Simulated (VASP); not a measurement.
# NaAl3 (I4/mmm) in VASP: reference runs, part 3 of 3

VASP 6.6.1.

## (6) Equation of state, PBE, 18.67 Å³/atom (volume scaled by 0.98)

File INCAR:

```
SYSTEM = NaAl3
PREC = Accurate ; ENCUT = 520
EDIFF = 1E-7 ; ISMEAR = -1
SIGMA = 0.05 ; LREAL = .FALSE.
LASPH = .TRUE. ; NELM = 80
ALGO = Normal ; ISIF = 2
LWAVE = .FALSE. ; LCHARG = .FALSE.
GGA = PE ; NBANDS = 16
```

File KPOINTS:

```
Automatic mesh
0
G
  9 9 9
  0 0 0
```

File POSCAR:

```
NaAl3
1.0
   -2.1730378663      2.1730378663      3.9534924032
    2.1730378663     -2.1730378663      3.9534924032
    2.1730378663      2.1730378663     -3.9534924032
Al Na
3 1
Direct
    0.5000000000      0.5000000000      0.0000000000
    0.2500000000      0.7500000000      0.5000000000
    0.7500000000      0.2500000000      0.5000000000
    0.0000000000      0.0000000000      0.0000000000
```

Potentials or basis: VASP PAW PBE potentials, release 64 (Al, Na_pv).

Run with:

```
$ cat potpaw_PBE.64/Al/POTCAR potpaw_PBE.64/Na_pv/POTCAR > POTCAR
$ mpirun -np 1 vasp_std > vasp.out
```

OUTCAR:

```text
SYSTEM = NaAl3
   PREC = Accurate
   ENCUT = 520
   EDIFF = 1E-7
   ISMEAR = -1
   LREAL = .FALSE.
   LASPH = .TRUE.
   NELM = 80
   ISIF = 2
   GGA = PE

 Found     75 irreducible k-points:

 Following reciprocal coordinates:
            Coordinates               Weight
  0.000000  0.000000  0.000000      1.000000
  0.111111 -0.000000  0.000000      8.000000
  0.222222  0.000000  0.000000      8.000000
  0.333333  0.000000  0.000000      8.000000
  0.444444  0.000000  0.000000      8.000000
  0.111111  0.111111  0.000000      8.000000
   k-points           NKPTS =     75   k-points in BZ     NKDIM =     75   number of bands    NBANDS=     16
   number of dos      NEDOS =    301   number of ions     NIONS =      4
   total plane-waves  NPLWV =  64000
   dimension x,y,z NGX =    40 NGY =   40 NGZ =   40
   dimension x,y,z NGXF=    80 NGYF=   80 NGZF=   80
   ions per type =               3   1
   NGX,Y,Z   is equivalent  to a cutoff of  13.28, 13.28, 13.28 a.u.
   NGXF,Y,Z  is equivalent  to a cutoff of  26.56, 26.56, 26.56 a.u.
 SYSTEM =  NaAl3
   PREC   = accura    normal or accurate (medium, high low for compatibility)
   ISTART =      0    job   : 0-new  1-cont  2-samecut
   ICHARG =      2    charge: 1-file 2-atom 10-const
   ISPIN  =      1    spin polarized calculation?
   LNONCOLLINEAR =      F non collinear calculations
   LSORBIT =      F    spin-orbit coupling
   LASPH  =      T    aspherical Exc in radial PAW
   ENCUT  =  520.0 eV  38.22 Ry    6.18 a.u.   9.31  9.31  9.31*2*pi/ulx,y,z
   NELM   =     80;   NELMIN=  2; NELMDL= -5     # of ELM steps
   EDIFF  = 0.1E-06   stopping-criterion for ELM
   LREAL  =      F    real-space projection
   EDIFFG = 0.1E-05   stopping-criterion for IOM
   NSW    =      0    number of steps for IOM
   IBRION =     -1    ionic relax: 0-MD 1-quasi-New 2-CG
   NFREE  =      0    steps in history (QN), initial steepest desc. (CG)
   ISIF   =      2    stress and relaxation
   ISYM   =      2    0-nonsym 1-usesym 2-fastsym
   POTIM  = 0.5000    time-step for ionic-motion
   TEBEG  =    0.0;   TEEND  =   0.0 temperature during run
   PSTRESS=    0.0 pullay stress
   NELECT =      16.0000    total number of electrons
   NUPDOWN=      -1.0000    fix difference up-down
   EMIN   =  10.00;   EMAX   =-10.00  energy-range for DOS
   EFERMI =   0.00;   METHOD = LEGACY
   ISMEAR =    -1;   SIGMA  =   0.05  broadening in eV -4-tet -1-fermi 0-gaus
   EFERMI_NEDOS =   21; number of points for ismear=-14 and -15
   IALGO  =     38    algorithm
   IMIX   =      4    mixing-type and parameters
     AMIX     =   0.40;   BMIX     =  1.00
     AMIX_MAG =   1.60;   BMIX_MAG =  1.00
  volume/ion in A,a.u.               =      18.67       125.98
  Fermi-wavevector in a.u.,A,eV,Ry     =   0.979617  1.851208 13.056825  0.959650
  Thomas-Fermi vector in A             =   2.110484
   LORBIT       =      0    0 simple, 1 ext, 2 COOP (PROOUT), +10 PAW based schemes
   GGA     = PE    functional components
   LHFCALC =     F    Hartree Fock is set to
   AEXX    =    0.0000 exact exchange contribution
   IVDW    =     0    specifies the selected vdW correction
   LEPSILON=     F    determine dielectric tensor
   LRPA    =     F    only Hartree local field effects (RPA)
 non-spin polarized calculation
  energy-cutoff  :      520.00
  volume of cell :       74.68
 maximum number of plane-waves:      2030
 NGX is ok and might be reduce to    40
   NGX = 19   NGY = 19   NGZ = 19

 number of electron      16.0000001 magnetization

 Free energy of the ion-electron system (eV)
  ---------------------------------------------------
  ext. energy  EPLUGINS =         0.00000000
  ---------------------------------------------------
  free energy    TOTEN  =       -11.80909136 eV

  energy without entropy =      -11.79634413  energy(sigma->0) =      -11.80271774

 E-fermi :   5.6383     XC(G=0):  -9.4934

 val. band max:        5.6109199261   @ k =  -0.1111  -0.3333   0.1111
 cond. band min:       5.6572757854   @ k =   0.1111   0.1111   0.0000
 fundamental gap:      0.0463558593
 Fermi energy:         5.6383075636

 k-point     1 :       0.0000    0.0000    0.0000
  band No.  band energies     occupation
      1     -18.3927      2.00000
      2     -18.3660      2.00000
      3     -18.3660      2.00000
      4      -3.6374      2.00000
      5       4.6125      2.00000
      6       5.1702      1.99983
[... 8 lines left out ...]
     15      10.9936      0.00000
     16      11.5186      0.00000

 k-point     2 :       0.1111   -0.0000    0.0000
  band No.  band energies     occupation
      1     -18.3929      2.00000
      2     -18.3669      2.00000
      3     -18.3660      2.00000
      4      -3.5129      2.00000
      5       3.7271      2.00000
      6       4.5066      2.00000
[... 8 lines left out ...]
     15      10.2919      0.00000
     16      11.4208      0.00000

 k-point     3 :       0.2222    0.0000    0.0000
  band No.  band energies     occupation
      1     -18.3932      2.00000
      2     -18.3692      2.00000
      3     -18.3659      2.00000
      4      -3.1424      2.00000
      5       2.2090      2.00000
      6       3.9632      2.00000
[... 8 lines left out ...]
     15      10.6349      0.00000
     16      12.3603      0.00000

 k-point     4 :       0.3333    0.0000    0.0000
  band No.  band energies     occupation
      1     -18.3937      2.00000
      2     -18.3718      2.00000
      3     -18.3659      2.00000
      4      -2.5381      2.00000
      5       0.7707      2.00000
      6       3.6292      2.00000
[... 8 lines left out ...]
     15      11.6261      0.00000
     16      13.3273      0.00000

 k-point     5 :       0.4444    0.0000    0.0000
  band No.  band energies     occupation
      1     -18.3940      2.00000
      2     -18.3734      2.00000
      3     -18.3658      2.00000
      4      -1.7587      2.00000
      5      -0.4357      2.00000
      6       3.5127      2.00000
[... 8 lines left out ...]
     15      11.9042      0.00000
     16      12.5042      0.00000

 k-point     6 :       0.1111    0.1111    0.0000
  band No.  band energies     occupation
      1     -18.3932      2.00000
      2     -18.3670      2.00000
      3     -18.3668      2.00000
      4      -3.3318      2.00000
      5       3.2510      2.00000
      6       3.5272      2.00000
[... 8 lines left out ...]
     15      11.0722      0.00000
     16      11.8094      0.00000

 [... further k-points ...]
[... 5 lines left out ...]
  --------------------------------------------------------------------------------------
  -------------------------------------------------------------------------------------
  Total        0.2492852      0.2492852      0.8437334      0.0000000     -0.0000000      0.0000000
  in kB        5.3484950      5.3484950     18.1025737      0.0000000     -0.0000000      0.0000000
  external PRESSURE =       9.5998546 kB  Pullay stress =       0.0000000 kB

 VOLUME and BASIS-vectors are now :
 -----------------------------------------------------------------------------
  energy-cutoff  :      520.00
  volume of cell :       74.68
      direct lattice vectors                 reciprocal lattice vectors
    -2.173037866  2.173037866  3.953492403     0.000000000  0.230092631  0.126470459
     2.173037866 -2.173037866  3.953492403     0.230092631  0.000000000  0.126470459
     2.173037866  2.173037866 -3.953492403     0.230092631  0.230092631  0.000000000

 POSITION                                       TOTAL-FORCE (eV/Angst)
 -----------------------------------------------------------------------------------
      0.00000      0.00000      3.95349        -0.000000      0.000000     -0.000000
      2.17304     -0.00000      1.97675         0.000000     -0.000000     -0.000000
     -0.00000      2.17304      1.97675        -0.000000     -0.000000      0.000000
      0.00000      0.00000      0.00000        -0.000000      0.000000     -0.000000
 -----------------------------------------------------------------------------------
    total drift:                               -0.000000     -0.000000     -0.000000

  FREE ENERGIE OF THE ION-ELECTRON SYSTEM (eV)
  ---------------------------------------------------
  free  energy   TOTEN  =       -11.8090913594 eV

  energy  without entropy=      -11.7963441304  energy(sigma->0) =      -11.80271774
```

It took 63 s on 1 thread of Intel Xeon Platinum 8488C (Sapphire Rapids), shared host; peak memory 0.26 GiB.

What came out:

```
Free energy            : -11.8091 eV
Pressure               : 1.0 GPa
Band gap on the k mesh : none (metal or under the smearing width)
```

## (7) Equation of state, PBE, 19.43 Å³/atom (volume scaled by 1.02)

File INCAR:

```
SYSTEM = NaAl3
PREC     = Accurate       ! precision mode
ENCUT    = 520            ! plane-wave cutoff, eV
EDIFF    = 1E-7           ! SCF threshold, eV
ISMEAR   = -1             ! smearing method
SIGMA    = 0.05           ! smearing width, eV
LREAL    = .FALSE.        ! projectors in reciprocal space
LASPH    = .TRUE.         ! aspherical terms in the spheres
NELM     = 80             ! most SCF steps
ALGO     = Normal         ! electronic algorithm
ISIF     = 2              ! what is computed and relaxed
LWAVE    = .FALSE.        ! write WAVECAR
LCHARG   = .FALSE.        ! write CHGCAR
GGA      = PE             ! functional
NBANDS   = 16             ! bands
```

KPOINTS is that of step 6.

File POSCAR:

```
NaAl3
1.0
   -2.2022096408      2.2022096408      4.0065657483
    2.2022096408     -2.2022096408      4.0065657483
    2.2022096408      2.2022096408     -4.0065657483
Al Na
3 1
Direct
    0.5000000000      0.5000000000      0.0000000000
    0.2500000000      0.7500000000      0.5000000000
    0.7500000000      0.2500000000      0.5000000000
    0.0000000000      0.0000000000      0.0000000000
```

Run with:

```
$ cat potpaw_PBE.64/Al/POTCAR potpaw_PBE.64/Na_pv/POTCAR > POTCAR
$ mpirun -np 1 vasp_std > vasp.out
```

Run time: 69 s. Hardware: 1 thread of Intel Xeon Platinum 8488C (Sapphire Rapids), shared host; peak memory 0.26 GiB.

It converged, with:

| Quantity | Value |
| --- | --- |
| Free energy | -11.8085 eV |
| Pressure | -1.0 GPa |
| Band gap on the k mesh | none (metal or under the smearing width) |

## (8) Equation of state, PBE, 19.81 Å³/atom (volume scaled by 1.04)

File INCAR:

```
SYSTEM = NaAl3
ALGO = Normal
EDIFF = 1E-7
ENCUT = 520
GGA = PE
ISIF = 2
ISMEAR = -1
LASPH = .True.
LCHARG = .False.
LREAL = .False.
LWAVE = .False.
NBANDS = 16
NELM = 80
PREC = Accurate
SIGMA = 0.05
```

File KPOINTS:

```
k-points
0
Gamma
  9 9 9
  0 0 0
```

File POSCAR:

```
NaAl3
1.0
   -2.2165101041      2.2165101041      4.0325831380
    2.2165101041     -2.2165101041      4.0325831380
    2.2165101041      2.2165101041     -4.0325831380
Al Na
3 1
Direct
    0.5000000000      0.5000000000      0.0000000000
    0.2500000000      0.7500000000      0.5000000000
    0.7500000000      0.2500000000      0.5000000000
    0.0000000000      0.0000000000      0.0000000000
```

Run with:

```
$ cat potpaw_PBE.64/Al/POTCAR potpaw_PBE.64/Na_pv/POTCAR > POTCAR
$ mpirun -np 1 vasp_std > vasp.out
```

Run time: 70 s. Hardware: 1 thread of Intel Xeon Platinum 8488C (Sapphire Rapids), shared host; peak memory 0.26 GiB.

It converged, with:

```
Free energy            : -11.7955 eV
Pressure               : -1.8 GPa
Band gap on the k mesh : none (metal or under the smearing width)
```

## (9) Equation of state, PBE, 20.19 Å³/atom (volume scaled by 1.06)

File INCAR:

```
PREC = Accurate ; ENCUT = 520
EDIFF = 1E-7 ; ISMEAR = -1
SIGMA = 0.05 ; LREAL = F
LASPH = T ; NELM = 100
ALGO = Normal ; ISIF = 2
LWAVE = F ; LCHARG = F
GGA = PE ; NBANDS = 16
```

File KPOINTS:

```
regular mesh
0
Gamma
  9 9 9
```

File POSCAR:

```
NaAl3
1.0
   -2.2306283835      2.2306283835      4.0582690735
    2.2306283835     -2.2306283835      4.0582690735
    2.2306283835      2.2306283835     -4.0582690735
Al Na
3 1
Direct
    0.5000000000      0.5000000000      0.0000000000
    0.2500000000      0.7500000000      0.5000000000
    0.7500000000      0.2500000000      0.5000000000
    0.0000000000      0.0000000000      0.0000000000
```

Potentials or basis: VASP PAW PBE potentials, release 64 (Al, Na_pv).

Run with:

```
$ cat potpaw_PBE.64/Al/POTCAR potpaw_PBE.64/Na_pv/POTCAR > POTCAR
$ mpirun -np 1 vasp_std > vasp.out
```

Run time: 74 s. Hardware: 1 thread of Intel Xeon Platinum 8488C (Sapphire Rapids), shared host; peak memory 0.27 GiB.

The run converged. Its results:

| Property | Result |
| --- | --- |
| Free energy | -11.7754 eV |
| Pressure | -2.5 GPa |
| Band gap on the k mesh | none (metal or under the smearing width) |

## (10) Equation of state, PBE

No new run: the results of the series are fitted here.

Results:

- Equilibrium volume: 19.03 Å³/atom
- Bulk modulus at fixed shape and positions: 48 GPa
- Pressure derivative of the bulk modulus: 4.9

Energy against volume, from the lowest point:
```
volume (Å³/atom)  energy (meV/atom)
          17.907              11.19
          18.288               4.69
          18.669               1.06
          19.050               0.00
          19.431               1.22
          19.812               4.46
          20.193               9.48
```

Caveat: the cell was scaled at fixed shape and fractional positions, which overstates the stiffness of a crystal with free parameters, most of all of layers and chains.

## (11) The runs side by side

| task | cell | gap on the mesh (eV) | pressure (GPa) |
| --- | --- | --- | --- |
| single point | as given | none | -0.1 |
| single point | atoms moved at random, drawn with an rms of 0.05 Å | none | 0.0 |
| equation of state | as given | - | - |

Alike in all rows: level PBE; potentials or basis VASP PAW PBE potentials, release 64 (Al, Na_pv); no spin polarisation; k mesh 9 × 9 × 9; cutoff (eV) 520; smearing fermi-dirac 0.05 eV.

Caveats: the cell was scaled at fixed shape and fractional positions, which overstates the stiffness of a crystal with free parameters, most of all of layers and chains (some runs).

Total energies depend on the potentials used, so only differences within one code and one set of settings carry meaning.
